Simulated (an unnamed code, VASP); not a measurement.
**Cross-check of HgF2 between VASP and the unnamed code**

Aim: how closely do two programs agree when they are given the same cell, functional and k mesh? The cell is taken from a series of runs on this material, whose earlier steps may have relaxed, scaled, displaced or heated it; both programs get it as it stands.

Main program and level: unnamed code; plane waves, with VASP 6.6.1 beside it; BLYP.

**1. The structure**

The structure is cubic, space group Fm-3m (No. 225). The conventional cell has a = 5.540 Å, b = 5.540 Å, c = 5.540 Å, α = 90.00°, β = 90.00°, γ = 90.00°. Nearest to Hg lie 8 F at 2.40 Å. Nearest to F lie 4 Hg at 2.40 Å. Farther neighbours and most contacts between anions are not listed.

**2. The unnamed code: relaxation of cell and atoms, BLYP**

The unnamed code runs on its default PAW (the set named soft_2) files.

The relaxed volume is the usual yardstick between codes: in a stiff, nearly cubic crystal its relative difference is about their pressure difference at one cell divided by the bulk modulus.

input.yaml reads:

```yaml
crystal:
  lattice:
    - [0.0, 2.77, 2.77]
    - [2.77, 0.0, 2.77]
    - [2.77, 2.77, 0.0]
  atoms:
    - { symbol: Hg, position: [0.0, 0.0, 0.0] }
    - { symbol: F, position: [0.25, 0.25, 0.25] }
    - { symbol: F, position: [0.75, 0.75, 0.75] }
kpoints:
  mp_grid: { grid: [8, 8, 8] }
hamiltonian:
  xc: blyp
scf:
  occupations: { method: gaussian, width: 0.02 }
output:
  forces: true
  stress: true
  eigenvalues: true
relax:
  adjacent_minimum: "off"
  f_tol: 0.005
  max_steps: 60
  cell: { stress_tol: 0.03 }
```

Launch:

```console
$ dft run input.yaml --threads 4 --pin off --max-ram 8192MiB --backend cpu --events-out ev --progress --plain --runs-dir out
```

Numbers of over 12 decimals in the logs are rounded to 6 here.

Output:

```text
Engine: dft, aarch64-unknown-linux-gnu
Pseudopotentials: kind: paw
Pseudopotential: Hg, paw, valence charge 20, recommended cutoff 420 eV (normal), Hg.paw
Pseudopotential: F, paw, valence charge 7, recommended cutoff 420 eV (normal), F.paw
Functional definition: BLYP
  parameter beta = 0.0042
  parameter a = 0.04918
  parameter b = 0.132
  parameter c = 0.2533
  parameter d = 0.349
  exchange = b88_x(beta = beta)
  correlation = lyp_c(a = a, b = b, c = c, d = d)
Crystal: 3 atoms, lattice volume = 42.508 Å³
Basis set: ecut = 420 eV, 869 PW (Γ), exchange–correlation on 54×54×54 points (8 copies of the dense FFT grid, shifted against one another)
Bands: 21, of which v1, the nominal top of the filled ones, is band 17 counted from 1 (16 counted from 0)
Symmetry: 48 space group operations
Space group: Fm-3m (ITA 225), of the structure as read, at distance tolerance 3.5e-5 Å
k-points: 29 of 512
Non-local potential: Hg, projectors of the file, l = 0: 3, l = 1: 2, l = 2: 2, l = 3: 1
Non-local potential: F, projectors of the file, l = 0: 2, l = 1: 2, l = 2: 1
PAW form: soft (Blöchl's): semilocal exchange-correlation on the pseudo side does not see the compensation charge
PAW frozen core: Hg, regenerated for the run's functional, and the local potential with it (the file was generated under x = pbe(κ = 0.804, μ = 0.219515), c = pbe(β = 0.066725))
PAW frozen core: F, regenerated for the run's functional, and the local potential with it (the file was generated under x = pbe(κ = 0.804, μ = 0.219515), c = pbe(β = 0.066725))
PAW one-centre angular grid: Hg, 590 points (default); XC on 64 Gauss nodes
PAW one-centre angular grid: F, 110 points (default); XC on 64 Gauss nodes
Initial density: superposition of atomic densities (neutral atoms: chi_scale 0, normalization atom), corrected by the library's trained network
Initial wavefunctions: pseudopotential atomic-orbital guess
Functional: x = b88, c = lyp
SCF iter   1: F=—  HF=-15461.082428 eV  |F-HF|=—  |Δ(HF+E_count)|=         —  Δρ=1.41e-2  dr2=4.81e-2  ethr=1.77e-3  ⟨swp⟩=5.1  Hψ=2581  notcnv=0
preconditioner: auto → none  [insulator: Δε(μ)=1.012 eV  Ē_g=15.041 eV  σ=0.020 eV  W_gap=1.00  n_scr=14 (ndim 8)  ℏωp=29.0 eV  f_vac=0.141  D(μ)=0.00/eV (n_scr^D=0)  ε∞_Penn≈4.7]
SCF iter   2: F=—  HF=-15461.077379 eV  |F-HF|=—  |Δ(HF+E_count)|=   5.05e-3  Δρ=8.81e-3  dr2=2.48e-2  ethr=1.42e-4  ⟨swp⟩=2.1  Hψ=1337  notcnv=0
SCF iter   3: F=—  HF=-15461.070767 eV  |F-HF|=—  |Δ(HF+E_count)|=   6.61e-3  Δρ=1.11e-3  dr2=1.06e-4  ethr=7.28e-5  ⟨swp⟩=2.2  Hψ=993  notcnv=0
SCF iter   4: F=—  HF=-15461.070835 eV  |F-HF|=—  |Δ(HF+E_count)|=   6.80e-5  Δρ=6.86e-5  dr2=1.19e-6  ethr=3.13e-7  ⟨swp⟩=2.0  Hψ=976  notcnv=0
SCF iter   5: F=—  HF=-15461.071186 eV  |F-HF|=—  |Δ(HF+E_count)|=   3.51e-4  Δρ=2.48e-5  dr2=9.98e-8  ethr=2.94e-10  ⟨swp⟩=3.9  Hψ=2831  notcnv=0
SCF iter   6: F=-15461.071187 eV  HF=-15461.071187 eV  |F-HF|=2.75e-8  |Δ(HF+E_count)|=   1.79e-7  Δρ=1.00e-5  dr2=3.07e-8  ethr=2.93e-10  ⟨swp⟩=2.0  Hψ=2281  notcnv=0
SCF 1 converged in 6 iterations: F = -15461.071187 eV  dr2 = 3.07e-8
  greatest PAW one-centre occupation: 1.000 electrons in one spin orbital (limit 2), on the Hg atom at site 0 (counted from 0), in its partial waves of l = 0
relax step   1: F+E_penalty+E_count = -15461.07118663 eV  Δ(F+E_penalty+E_count) = +0.000e0 eV  max|allowed force component| = 3.084e-18 eV/Å  Δτ_max = 0.0000 Å  P = +8.981 GPa  Ω = 42.508 Å³  (6 SCF iters, dr2 threshold 1.00e-7 eV, accepted)
[...]
relax step   7: F+E_penalty+E_count = -15461.17114541 eV  Δ(F+E_penalty+E_count) = +2.881e-4 eV  max|allowed force component| = 2.544e-17 eV/Å  Δτ_max = 0.0000 Å  P = +0.002 GPa  Ω = 46.483 Å³  energy of the carried Pulay correction = -2.184e-3 eV  (5 SCF iters, dr2 threshold 3.82e-8 eV, accepted)
[...]
relax step   8: F+E_penalty+E_count = -15461.17338437 eV  Δ(F+E_penalty+E_count) = -2.239e-3 eV  max|allowed force component| = 2.313e-17 eV/Å  Δτ_max = 0.0000 Å  P = +0.032 GPa  Ω = 46.483 Å³  stress off target by 3.19e-2 GPa  SCF on the basis re-selected at this cell (its energy is not comparable with the rows above)  (6 SCF iters)
[...]
relax step   9: F+E_penalty+E_count = -15461.17330954 eV  Δ(F+E_penalty+E_count) = +7.484e-5 eV  max|allowed force component| = 4.086e-17 eV/Å  Δτ_max = 0.0000 Å  P = +0.001 GPa  Ω = 46.501 Å³  energy of the carried Pulay correction = -7.665e-5 eV  (5 SCF iters, dr2 threshold 2.54e-9 eV, accepted)
[...]
relax step  10: F+E_penalty+E_count = -15461.17330954 eV  Δ(F+E_penalty+E_count) = -6.730e-11 eV  max|allowed force component| = 3.392e-17 eV/Å  Δτ_max = 0.0000 Å  P = +0.001 GPa  Ω = 46.501 Å³  stress off target by 1.18e-3 GPa  SCF on the basis re-selected at this cell (its energy is not comparable with the rows above)  (7 SCF iters)
basis re-selected at this cell: Δ(F+E_penalty+E_count) = -6.730e-11 eV, ΔP = +0.000 GPa vs the last step (what re-selecting the basis moved, of the pressure what is left beyond the Pulay correction that the steps carried, after the strain that the cell walked since its last selection, with what the two solves' SCF thresholds leave and, on support functions, any second-order correction that the steps lacked; it is no  [...]
SCF converged after 7 iterations
Free energy (F): -15461.173310 eV
Harris-Foulkes:  -15461.173310 eV  (|F-HF|=0.00e0)
Internal energy: -15461.173310 eV  (E = F + TS)
E sigma→0 (E₀):  -15461.173310 eV
Fermi energy:    6.094613 eV
--- Per-component energies (eV) ---
  E_band       = -519.446211
  E_kinetic    = 1009.628869
  E_local      = -3990.276562  (includes V_loc(G=0)·N_el)
  E_nonlocal   = 222.290513
  E_hartree    = 1631.796117
  E_xc         = -372.226171
  E_vxc        = -455.747778  (∫ρ·V_xc dr)
  E_paw        = -10381.578129  (= ΣΔE_a)
  E_vpaw       = -568.938202  (= ΣTr[D̂ρ^β])
  E_aug_tail   = 0.004774  (compensation charges beyond the density's cutoff)
  E_ewald      = -3580.968699
  E_core_change = 0.155978  (= ΣΔE_core)
  E_smearing   = -0.000000  (= −TS)
  E_closure    = 0.000000  (closes the sum)
  Σ components = -15461.173310   (vs F -15461.173310, Δ=0.00e0)
--- Forces (eV/Å), atoms counted from 1 ---
  atom   1  Hg     0.00000000    -0.00000000     0.00000000
  atom   2  F      0.00000000    -0.00000000    -0.00000000
  atom   3  F     -0.00000000     0.00000000     0.00000000
  max |Σ_I F_I| component: 8.10e-18 eV/Å
--- Stress (GPa, compression-positive) ---
        0.001182      -0.000000      -0.000000
       -0.000000       0.001182      -0.000000
       -0.000000       0.000000       0.001182
  P = ⅓ Tr σ = 0.0012 GPa (0.012 kbar)
--- Band table (eV; the first three rows and the last of 29) ---
  k-point 0: bands = [... 13 lower, 4.5701, 5.6326, 5.6326, 5.6326, 6.5562, 17.2955, 17.2955, 17.2955]
  k-point 1: bands = [... 13 lower, 4.5300, 5.4542, 5.6020, 5.6020, 7.1983, 16.4223, 17.4658, 17.4658]
  k-point 2: bands = [... 13 lower, 4.3631, 4.9055, 5.5661, 5.5661, 8.3669, 15.1873, 17.8928, 17.8928]
  k-point 28: bands = [... 13 lower, 4.3991, 4.3991, 4.8568, 5.6215, 10.4668, 16.0078, 16.0078, 16.5210]
--- Relaxed structure (7 steps of the walk, 7 accepted, 3 SCFs on fresh bases) ---
  F+E_penalty+E_count = -15461.17330954 eV   max|allowed force component| = 3.392e-17 eV/Å   (the final SCF, on the basis selected at the relaxed cell)
  cell:  # Å, volume = 46.5012 Å³
    - [0, 2.854158, 2.854158]
    - [2.854158, 0, 2.854158]
    - [2.854158, 2.854158, 0]
  atoms:
    - { symbol: Hg, position: [0, 0, 0] }
    - { symbol: F, position: [0.250000, 0.250000, 0.250000] }
    - { symbol: F, position: [0.750000, 0.750000, 0.750000] }
```

Run time: 7.3 s. Hardware: 4 threads of Arm Neoverse V1, shared host; peak memory 0.33 GiB.

**3. VASP: relaxation of cell and atoms, BLYP**

The same cell, functional (in two slightly different forms), mesh and smearing now go to VASP, with its own data sets.

Lines of VASP's logs that name or quote its potential files are left out.

INCAR reads:

```
  AGGAC = 1.0
  AGGAX = 1.0
  ALDAC = 0.0
  ALDAX = 1.0
  ALGO = Normal
  EDIFF = 1E-6
  EDIFFG = -0.005
  ENCUT = 600
  GGA = B5
  IBRION = 2
  ISIF = 3
  ISMEAR = 0
  LASPH = T
  LCHARG = F
  LREAL = F
  LWAVE = F
  NELM = 80
  NSW = 80
  PREC = Accurate
  SIGMA = 0.02
```

POSCAR reads:

```
HgF2
1.0
    0.0000000000      2.7700000000      2.7700000000
    2.7700000000      0.0000000000      2.7700000000
    2.7700000000      2.7700000000      0.0000000000
Hg F
1 2
Direct
    0.0000000000      0.0000000000      0.0000000000
    0.2500000000      0.2500000000      0.2500000000
    0.7500000000      0.7500000000      0.7500000000
```

KPOINTS reads:

```
k-points
0
Gamma
  8 8 8
```

The projector-augmented-wave data sets are Hg and F (PBE family, release 64).

Launch:

```console
$ mpirun -np 1 vasp_std > vasp.out
```

Output:

```text
[banner, memory and clock lines left out]
POSCAR found type information on POSCAR HgF
 POSCAR found :  2 types and       3 ions
|                                                                             |
|                                                                             |
|     You enforced a specific xc type in the INCAR file but a different       |
|     [... a line on the potential file left out ...]
|     I HOPE YOU KNOW WHAT YOU ARE DOING!                                     |
|                                                                             |

 LDA part: xc-table for (Slater(with rela. corr.)+VWN5), standard interpolation
 POSCAR, INCAR and KPOINTS ok, starting setup
 FFT: planning ... GRIDC
 FFT: planning ... GRID_SOFT
 FFT: planning ... GRID
 WAVECAR not read
 entering main loop
N       E                     dE             d eps       ncg     rms          rms(c)
DAV:   1     0.226694313898E+03    0.22669E+03   -0.16581E+04   994   0.170E+03
DAV:   2     0.993116744779E+00   -0.22570E+03   -0.21867E+03  1114   0.396E+02
DAV:   3    -0.943138909311E+01   -0.10425E+02   -0.10382E+02  1066   0.931E+01
DAV:   4    -0.949573906611E+01   -0.64350E-01   -0.64337E-01  1066   0.743E+00
DAV:   5    -0.949600909586E+01   -0.27003E-03   -0.27003E-03  1060   0.446E-01    0.107E+01
DAV:   6    -0.740866318154E+01    0.20873E+01   -0.69517E+00  1263   0.379E+01    0.794E+00
DAV:   7    -0.739800834850E+01    0.10655E-01   -0.61174E-01   986   0.899E+00    0.503E+00
DAV:   8    -0.737635905864E+01    0.21649E-01   -0.14787E-01  1014   0.411E+00    0.632E-01
DAV:   9    -0.737018587615E+01    0.61732E-02   -0.24448E-02  1066   0.199E+00    0.120E-01
DAV:  10    -0.737035412607E+01   -0.16825E-03   -0.34386E-03  1005   0.897E-01    0.878E-02
DAV:  11    -0.737036195543E+01   -0.78294E-05   -0.10928E-04  1079   0.193E-01    0.425E-02
DAV:  12    -0.737038762649E+01   -0.25671E-04   -0.35970E-05   987   0.567E-02    0.138E-02
DAV:  13    -0.737038635788E+01    0.12686E-05   -0.67090E-06  1129   0.504E-02    0.514E-03
DAV:  14    -0.737038630550E+01    0.52383E-07   -0.82954E-07   523   0.130E-02
   1 F= -.73703863E+01 E0= -.73703863E+01  d E =-.737039E+01
       N       E                     dE             d eps       ncg     rms          rms(c)
DAV:   1    -0.115237142787E+02   -0.41533E+01   -0.88128E+01   989   0.105E+02    0.176E+01
DAV:   2    -0.787265449109E+01    0.36511E+01   -0.14584E+01   989   0.344E+01    0.318E+00
DAV:   3    -0.755124909096E+01    0.32141E+00   -0.94292E-01   997   0.149E+01    0.559E+00
DAV:   4    -0.750828612343E+01    0.42963E-01   -0.88512E-02   991   0.293E+00    0.431E+00
DAV:   5    -0.748450108802E+01    0.23785E-01   -0.24483E-02   987   0.175E+00    0.484E-01
DAV:   6    -0.748300341056E+01    0.14977E-02   -0.42303E-03  1227   0.115E+00    0.778E-02
DAV:   7    -0.748310851305E+01   -0.10510E-03   -0.11239E-03   987   0.332E-01    0.280E-02
DAV:   8    -0.748310943002E+01   -0.91697E-06   -0.21847E-05  1032   0.454E-02    0.124E-02
DAV:   9    -0.748310807024E+01    0.13598E-05   -0.49798E-06   989   0.384E-02    0.611E-03
DAV:  10    -0.748310802658E+01    0.43663E-07   -0.56127E-07   493   0.101E-02
   2 F= -.74831080E+01 E0= -.74831080E+01  d E =-.112722E+00
       N       E                     dE             d eps       ncg     rms          rms(c)
DAV:   1    -0.768993432334E+01   -0.20683E+00   -0.42365E+00   998   0.229E+01    0.347E+00
DAV:   2    -0.750932687894E+01    0.18061E+00   -0.78785E-01   993   0.784E+00    0.679E-01
DAV:   3    -0.749346738034E+01    0.15859E-01   -0.48082E-02  1050   0.454E+00    0.780E-01
DAV:   4    -0.749146028270E+01    0.20071E-02   -0.76053E-03   990   0.103E+00    0.617E-01
DAV:   5    -0.749098930816E+01    0.47097E-03   -0.18093E-03   988   0.491E-01    0.771E-02
DAV:   6    -0.749084434684E+01    0.14496E-03   -0.46757E-04  1236   0.414E-01    0.166E-02
DAV:   7    -0.749084930649E+01   -0.49597E-05   -0.63269E-05   987   0.790E-02    0.865E-03
DAV:   8    -0.749085024003E+01   -0.93354E-06   -0.21866E-06   785   0.169E-02
   3 F= -.74908502E+01 E0= -.74908502E+01  d E =-.120464E+00
[... lines that VASP prints between these steps are left out, but for these:]
 reached required accuracy - stopping structural energy minimisation
```

(Part 1 of 2 ends here.)

[Lines on the potential files, build, host, timing and source positions are cut from VASP's logs without a mark.]

[Logs are printed without paths, hosts, clocks, repeated set-up lines and the standing remarks that a program may print on its own settings, such as how far it seeks lower states.]

[Hosts, paths, dates, database ids (printed as entryN), source tags and the programs' standing remarks are cut or masked in the printed files.]

[VASP runs that did not converge can be left out without a line of their own.]
